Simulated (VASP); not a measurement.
# YTl (Pm-3m) in VASP: further runs

YTl is run at these levels: r2SCAN; tasks: single point.

Program: VASP 6.6.1. These are calculated values, not measurements. Logs are shortened: lines on timing, memory, paths and dates and some standing lists are left out, and cuts for length are marked.

### 1 The cell of the first run

Symmetry: Pm-3m, No. 221, cubic system. Conventional cell: a = 3.800 Å, b = 3.800 Å, c = 3.800 Å, α = 90.00°, β = 90.00°, γ = 90.00°. Y (site symmetry m-3m) has 8 Tl at 3.29 Å and 6 Y at 3.80 Å within 4.3 Å. Within 4.3 Å of Tl (site symmetry m-3m) lie 8 Y at 3.29 Å and 6 Tl at 3.80 Å.

### 2 Single point, r2SCAN

Contents of POSCAR:

```
YTl
1.0
    3.8003609237      0.0000000000      0.0000000000
    0.0000000000      3.8003609237      0.0000000000
    0.0000000000      0.0000000000      3.8003609237
Y Tl
1 1
Direct
    0.5000000000      0.5000000000      0.5000000000
    0.0000000000      0.0000000000      0.0000000000
```

Contents of INCAR.step1:

```
SYSTEM = YTl
PREC = Accurate ; ENCUT = 550
ISMEAR = -1 ; SIGMA = 0.1
LREAL = .False. ; LASPH = .True.
NELM = 120 ; NBANDS = 19
GGA = PE ; ALGO = Normal
EDIFF = 1E-5 ; LWAVE = .True.
LCHARG = .False. ; GGA_COMPAT = .False.
```

Contents of INCAR.step2:

```
SYSTEM = YTl
PREC = Accurate ; ENCUT = 550
EDIFF = 1E-6 ; ISMEAR = -1
SIGMA = 0.1 ; LREAL = .False.
LASPH = .True. ; NELM = 120
ALGO = Normal ; ISIF = 2
LWAVE = .False. ; LCHARG = .False.
METAGGA = R2SCAN ; LMIXTAU = .True.
NBANDS = 19 ; ISTART = 1
GGA_COMPAT = .False.
```

Contents of KPOINTS:

```
regular mesh
0
Gamma
  8 8 8
  0 0 0
```

Potentials or basis: VASP PAW PBE potentials, release 64 (Y_sv, Tl_d).

Command:

```console
$ cat potpaw_PBE.64/Y_sv/POTCAR potpaw_PBE.64/Tl_d/POTCAR > POTCAR
$ cp INCAR.step1 INCAR
$ mpirun -np 1 vasp_std > vasp.out
$ cp INCAR.step2 INCAR
$ mpirun -np 1 vasp_std > vasp.out
```

OUTCAR:

```text
SYSTEM = YTl
   PREC = Accurate
   ENCUT = 550
   EDIFF = 1E-6
   ISMEAR = -1
   LREAL = .False.
   LASPH = .True.
   NELM = 120
   ISIF = 2
   METAGGA = R2SCAN
   ISTART = 1

 ion  position               nearest neighbor table
   1  0.500  0.500  0.500-   2 3.29   2 3.29   2 3.29   2 3.29   2 3.29   2 3.29   2 3.29   2 3.29

   2  0.000  0.000  0.000-   1 3.29   1 3.29   1 3.29   1 3.29   1 3.29   1 3.29   1 3.29   1 3.29

  LATTYP: Found a simple cubic cell.
 ALAT       =     3.8003609237

  Lattice vectors:

 A1 = (   3.8003609237,   0.0000000000,   0.0000000000)
 A2 = (   0.0000000000,   3.8003609237,   0.0000000000)
 A3 = (   0.0000000000,   0.0000000000,   3.8003609237)

Analysis of symmetry for initial positions (statically):
=====================================================================
 Subroutine PRICEL returns:
 Original cell was already a primitive cell.

 Routine SETGRP: Setting up the symmetry group for a
 simple cubic supercell.

 Subroutine GETGRP returns: Found 48 space group operations
 (whereof 48 operations were pure point group operations)
 out of a pool of 48 trial point group operations.

The static configuration has the point symmetry O_h .

Analysis of symmetry for dynamics (positions and initial velocities):
=====================================================================
 Subroutine PRICEL returns:
 Original cell was already a primitive cell.

 Routine SETGRP: Setting up the symmetry group for a
 simple cubic supercell.

 Subroutine GETGRP returns: Found 48 space group operations
 (whereof 48 operations were pure point group operations)
 out of a pool of 48 trial point group operations.

The dynamic configuration has the point symmetry O_h .

 Subroutine INISYM returns: Found 48 space group operations
 (whereof 48 operations are pure point group operations),
 and found     1 'primitive' translations

----------------------------------------------------------------------------------------

                                     Primitive cell

  volume of cell :      54.8876

  direct lattice vectors                    reciprocal lattice vectors
     3.800360924  0.000000000  0.000000000     0.263132902  0.000000000  0.000000000
     0.000000000  3.800360924  0.000000000     0.000000000  0.263132902  0.000000000
     0.000000000  0.000000000  3.800360924     0.000000000  0.000000000  0.263132902

  length of vectors
     3.800360924  3.800360924  3.800360924     0.263132902  0.263132902  0.263132902

  position of ions in fractional coordinates (direct lattice)
     0.500000000  0.500000000  0.500000000
     0.000000000  0.000000000  0.000000000

  ion indices of the primitive-cell ions
   primitive index   ion index
                 1           1
                 2           2

----------------------------------------------------------------------------------------

 KPOINTS: regular mesh

Automatic generation of k-mesh.
 Grid dimensions read from file:
 generate k-points for:    8    8    8

 Generating k-lattice:

  Cartesian coordinates                     Fractional coordinates (reciprocal lattice)
     0.032891613  0.000000000  0.000000000     0.125000000  0.000000000  0.000000000
     0.000000000  0.032891613  0.000000000     0.000000000  0.125000000  0.000000000
     0.000000000  0.000000000  0.032891613     0.000000000  0.000000000  0.125000000

  Length of vectors
     0.032891613  0.032891613  0.032891613

  Shift w.r.t. Gamma in fractional coordinates (k-lattice)
     0.000000000  0.000000000  0.000000000

 Subroutine IBZKPT returns following result:
 ===========================================

 Found     35 irreducible k-points:

 Following reciprocal coordinates:
            Coordinates               Weight
  0.000000  0.000000  0.000000      1.000000
  0.125000  0.000000  0.000000      6.000000
  0.250000  0.000000  0.000000      6.000000
  0.375000  0.000000  0.000000      6.000000
  0.500000  0.000000  0.000000      3.000000
  0.125000  0.125000  0.000000     12.000000
[... 16 lines left out ...]
  0.375000  0.375000  0.125000     24.000000
  0.500000  0.375000  0.125000     24.000000
 [... further k-points ...]
   k-points           NKPTS =     35   k-points in BZ     NKDIM =     35   number of bands    NBANDS=     19
   number of dos      NEDOS =    301   number of ions     NIONS =      2
   total plane-waves  NPLWV =  27000
   dimension x,y,z NGX =    30 NGY =   30 NGZ =   30
   dimension x,y,z NGXF=    60 NGYF=   60 NGZF=   60
   ions per type =               1   1
   NGX,Y,Z   is equivalent  to a cutoff of  13.12, 13.12, 13.12 a.u.
   NGXF,Y,Z  is equivalent  to a cutoff of  26.25, 26.25, 26.25 a.u.
 SYSTEM =  YTl
   PREC   = accura    normal or accurate (medium, high low for compatibility)
   ISTART =      1    job   : 0-new  1-cont  2-samecut
   ICHARG =      0    charge: 1-file 2-atom 10-const
   ISPIN  =      1    spin polarized calculation?
   LNONCOLLINEAR =      F non collinear calculations
   LSORBIT =      F    spin-orbit coupling
   LASPH  =      T    aspherical Exc in radial PAW
   ENCUT  =  550.0 eV  40.42 Ry    6.36 a.u.   7.27  7.27  7.27*2*pi/ulx,y,z
   NELM   =    120;   NELMIN=  2; NELMDL=  0     # of ELM steps
   EDIFF  = 0.1E-05   stopping-criterion for ELM
   LREAL  =      F    real-space projection
   EDIFFG = 0.1E-04   stopping-criterion for IOM
   NSW    =      0    number of steps for IOM
   IBRION =     -1    ionic relax: 0-MD 1-quasi-New 2-CG
   NFREE  =      0    steps in history (QN), initial steepest desc. (CG)
   ISIF   =      2    stress and relaxation
   ISYM   =      2    0-nonsym 1-usesym 2-fastsym
   POTIM  = 0.5000    time-step for ionic-motion
   TEBEG  =    0.0;   TEEND  =   0.0 temperature during run
   PSTRESS=    0.0 pullay stress
   NELECT =      24.0000    total number of electrons
   NUPDOWN=      -1.0000    fix difference up-down
   EMIN   =  10.00;   EMAX   =-10.00  energy-range for DOS
   EFERMI =   0.00;   METHOD = LEGACY
   ISMEAR =    -1;   SIGMA  =   0.10  broadening in eV -4-tet -1-fermi 0-gaus
   EFERMI_NEDOS =   21; number of points for ismear=-14 and -15
   IALGO  =     38    algorithm
   IMIX   =      4    mixing-type and parameters
     AMIX     =   0.40;   BMIX     =  1.00
     AMIX_MAG =   1.60;   BMIX_MAG =  1.00
  volume/ion in A,a.u.               =      27.44       185.20
  Fermi-wavevector in a.u.,A,eV,Ry     =   1.242569  2.348114 21.007081  1.543977
  Thomas-Fermi vector in A             =   2.376917
   LORBIT       =      0    0 simple, 1 ext, 2 COOP (PROOUT), +10 PAW based schemes
   METAGGA = R2SCAN    functional components
   LHFCALC =     F    Hartree Fock is set to
   AEXX    =    0.0000 exact exchange contribution
   IVDW    =     0    specifies the selected vdW correction
   LEPSILON=     F    determine dielectric tensor
   LRPA    =     F    only Hartree local field effects (RPA)
 non-spin polarized calculation
  energy-cutoff  :      550.00
  volume of cell :       54.89
 maximum number of plane-waves:      1640
 NGX is ok and might be reduce to    30
   NGX = 15   NGY = 15   NGZ = 15

 number of electron      24.0000005 magnetization

 Free energy of the ion-electron system (eV)
  ---------------------------------------------------
  ext. energy  EPLUGINS =         0.00000000
  ---------------------------------------------------
  free energy    TOTEN  =       -74.43499034 eV

  energy without entropy =      -74.39720881  energy(sigma->0) =      -74.41609958

 E-fermi :   5.9428     XC(G=0): -11.0833

 val. band max:        5.9269314867   @ k =   0.5000   0.1250   0.1250
 cond. band min:       5.9495447647   @ k =   0.3750   0.0000   0.0000
 fundamental gap:      0.0226132780
 Fermi energy:         5.9427914489

 k-point     1 :       0.0000    0.0000    0.0000
  band No.  band energies     occupation
      1     -38.9615      2.00000
      2     -18.2134      2.00000
      3     -18.2134      2.00000
      4     -18.2134      2.00000
      5      -6.3578      2.00000
      6      -6.3578      2.00000
[... 11 lines left out ...]
     18       9.5044      0.00000
     19      11.5836      0.00000

 k-point     2 :       0.1250    0.0000    0.0000
  band No.  band energies     occupation
      1     -38.9598      2.00000
      2     -18.2435      2.00000
      3     -18.2114      2.00000
      4     -18.2114      2.00000
      5      -6.3519      2.00000
      6      -6.3176      2.00000
[... 11 lines left out ...]
     18      10.4850      0.00000
     19      12.6507      0.00000

 k-point     3 :       0.2500    0.0000    0.0000
  band No.  band energies     occupation
      1     -38.9557      2.00000
      2     -18.3152      2.00000
      3     -18.2066      2.00000
      4     -18.2066      2.00000
      5      -6.3373      2.00000
      6      -6.2220      2.00000
[... 11 lines left out ...]
     18      11.8696      0.00000
     19      13.6989      0.00000

 k-point     4 :       0.3750    0.0000    0.0000
  band No.  band energies     occupation
      1     -38.9516      2.00000
      2     -18.3857      2.00000
      3     -18.2018      2.00000
      4     -18.2018      2.00000
      5      -6.3228      2.00000
      6      -6.1701      2.00000
[... 11 lines left out ...]
     18      13.4258      0.00000
     19      13.6407      0.00000

 k-point     5 :       0.5000    0.0000    0.0000
  band No.  band energies     occupation
      1     -38.9499      2.00000
      2     -18.4146      2.00000
      3     -18.1998      2.00000
      4     -18.1998      2.00000
      5      -6.3167      2.00000
      6      -6.1788      2.00000
[... 11 lines left out ...]
     18      13.4805      0.00000
     19      14.8345      0.00000
[... 334 lines left out ...]
      2     -18.3655      2.00000
      3     -18.2904      2.00000
      4     -18.2190      2.00000
      5      -6.2588      2.00000
      6      -6.2145      2.00000
[... 11 lines left out ...]
     18      12.7531      0.00000
     19      13.3027      0.00000

 k-point    22 :       0.5000    0.2500    0.1250
  band No.  band energies     occupation
      1     -38.9428      2.00000
      2     -18.3924      2.00000
      3     -18.2870      2.00000
      4     -18.2162      2.00000
      5      -6.2776      2.00000
      6      -6.2101      2.00000
[... 11 lines left out ...]
     18      12.6351      0.00000
     19      13.2745      0.00000

 k-point    23 :       0.3750    0.3750    0.1250
  band No.  band energies     occupation
      1     -38.9406      2.00000
      2     -18.3567      2.00000
      3     -18.3518      2.00000
      4     -18.2120      2.00000
      5      -6.3080      2.00000
      6      -6.2152      2.00000
[... 11 lines left out ...]
     18      12.0664      0.00000
     19      13.0897      0.00000

 k-point    24 :       0.5000    0.3750    0.1250
  band No.  band energies     occupation
      1     -38.9390      2.00000
      2     -18.3804      2.00000
      3     -18.3497      2.00000
      4     -18.2091      2.00000
      5      -6.3284      2.00000
      6      -6.2241      2.00000
[... 11 lines left out ...]
     18      11.9932      0.00000
     19      12.9366      0.00000

 [... further k-points ...]

------------------------ aborting loop because EDIFF is reached ----------------------------------------

  FORCE on cell =-STRESS in cart. coord.  units (eV):
  Direction    XX          YY          ZZ          XY          YZ          ZX
  --------------------------------------------------------------------------------------
  -------------------------------------------------------------------------------------
  Total       -0.3624166     -0.3624166     -0.3624166      0.0000000     -0.0000000      0.0000000
  in kB      -10.5789872    -10.5789872    -10.5789872      0.0000000     -0.0000000      0.0000000
  external PRESSURE =     -10.5789872 kB  Pullay stress =       0.0000000 kB

 VOLUME and BASIS-vectors are now :
 -----------------------------------------------------------------------------
  energy-cutoff  :      550.00
  volume of cell :       54.89
      direct lattice vectors                 reciprocal lattice vectors
     3.800360924  0.000000000  0.000000000     0.263132902  0.000000000  0.000000000
     0.000000000  3.800360924  0.000000000     0.000000000  0.263132902  0.000000000
     0.000000000  0.000000000  3.800360924     0.000000000  0.000000000  0.263132902

 POSITION                                       TOTAL-FORCE (eV/Angst)
 -----------------------------------------------------------------------------------
      1.90018      1.90018      1.90018         0.000000      0.000000      0.000000
      0.00000      0.00000      0.00000         0.000000      0.000000      0.000000
 -----------------------------------------------------------------------------------
    total drift:                                0.000000      0.000000     -0.000000

  FREE ENERGIE OF THE ION-ELECTRON SYSTEM (eV)
  ---------------------------------------------------
  free  energy   TOTEN  =       -74.4349903449 eV

  energy  without entropy=      -74.3972088111  energy(sigma->0) =      -74.41609958
```

Wall time 2.7 min (1 thread of Intel Xeon 8481C, shared host); peak memory 0.21 GiB.

Results:

```yaml
Free_energy: -74.4350 eV
Pressure: -1.1 GPa
Band_gap_on_the_k_mesh: zero (bands 12 and 13 overlap by 2.86 eV)
```

Caveat: the PAW data sets were made with another functional, which shifts forces and pressure a little; spin-orbit coupling is left out, which moves the levels of the heavy elements.

(Continued in part 2 of 2.)

The gap in the log of VASP goes by the Fermi energy; the results here count the filled bands.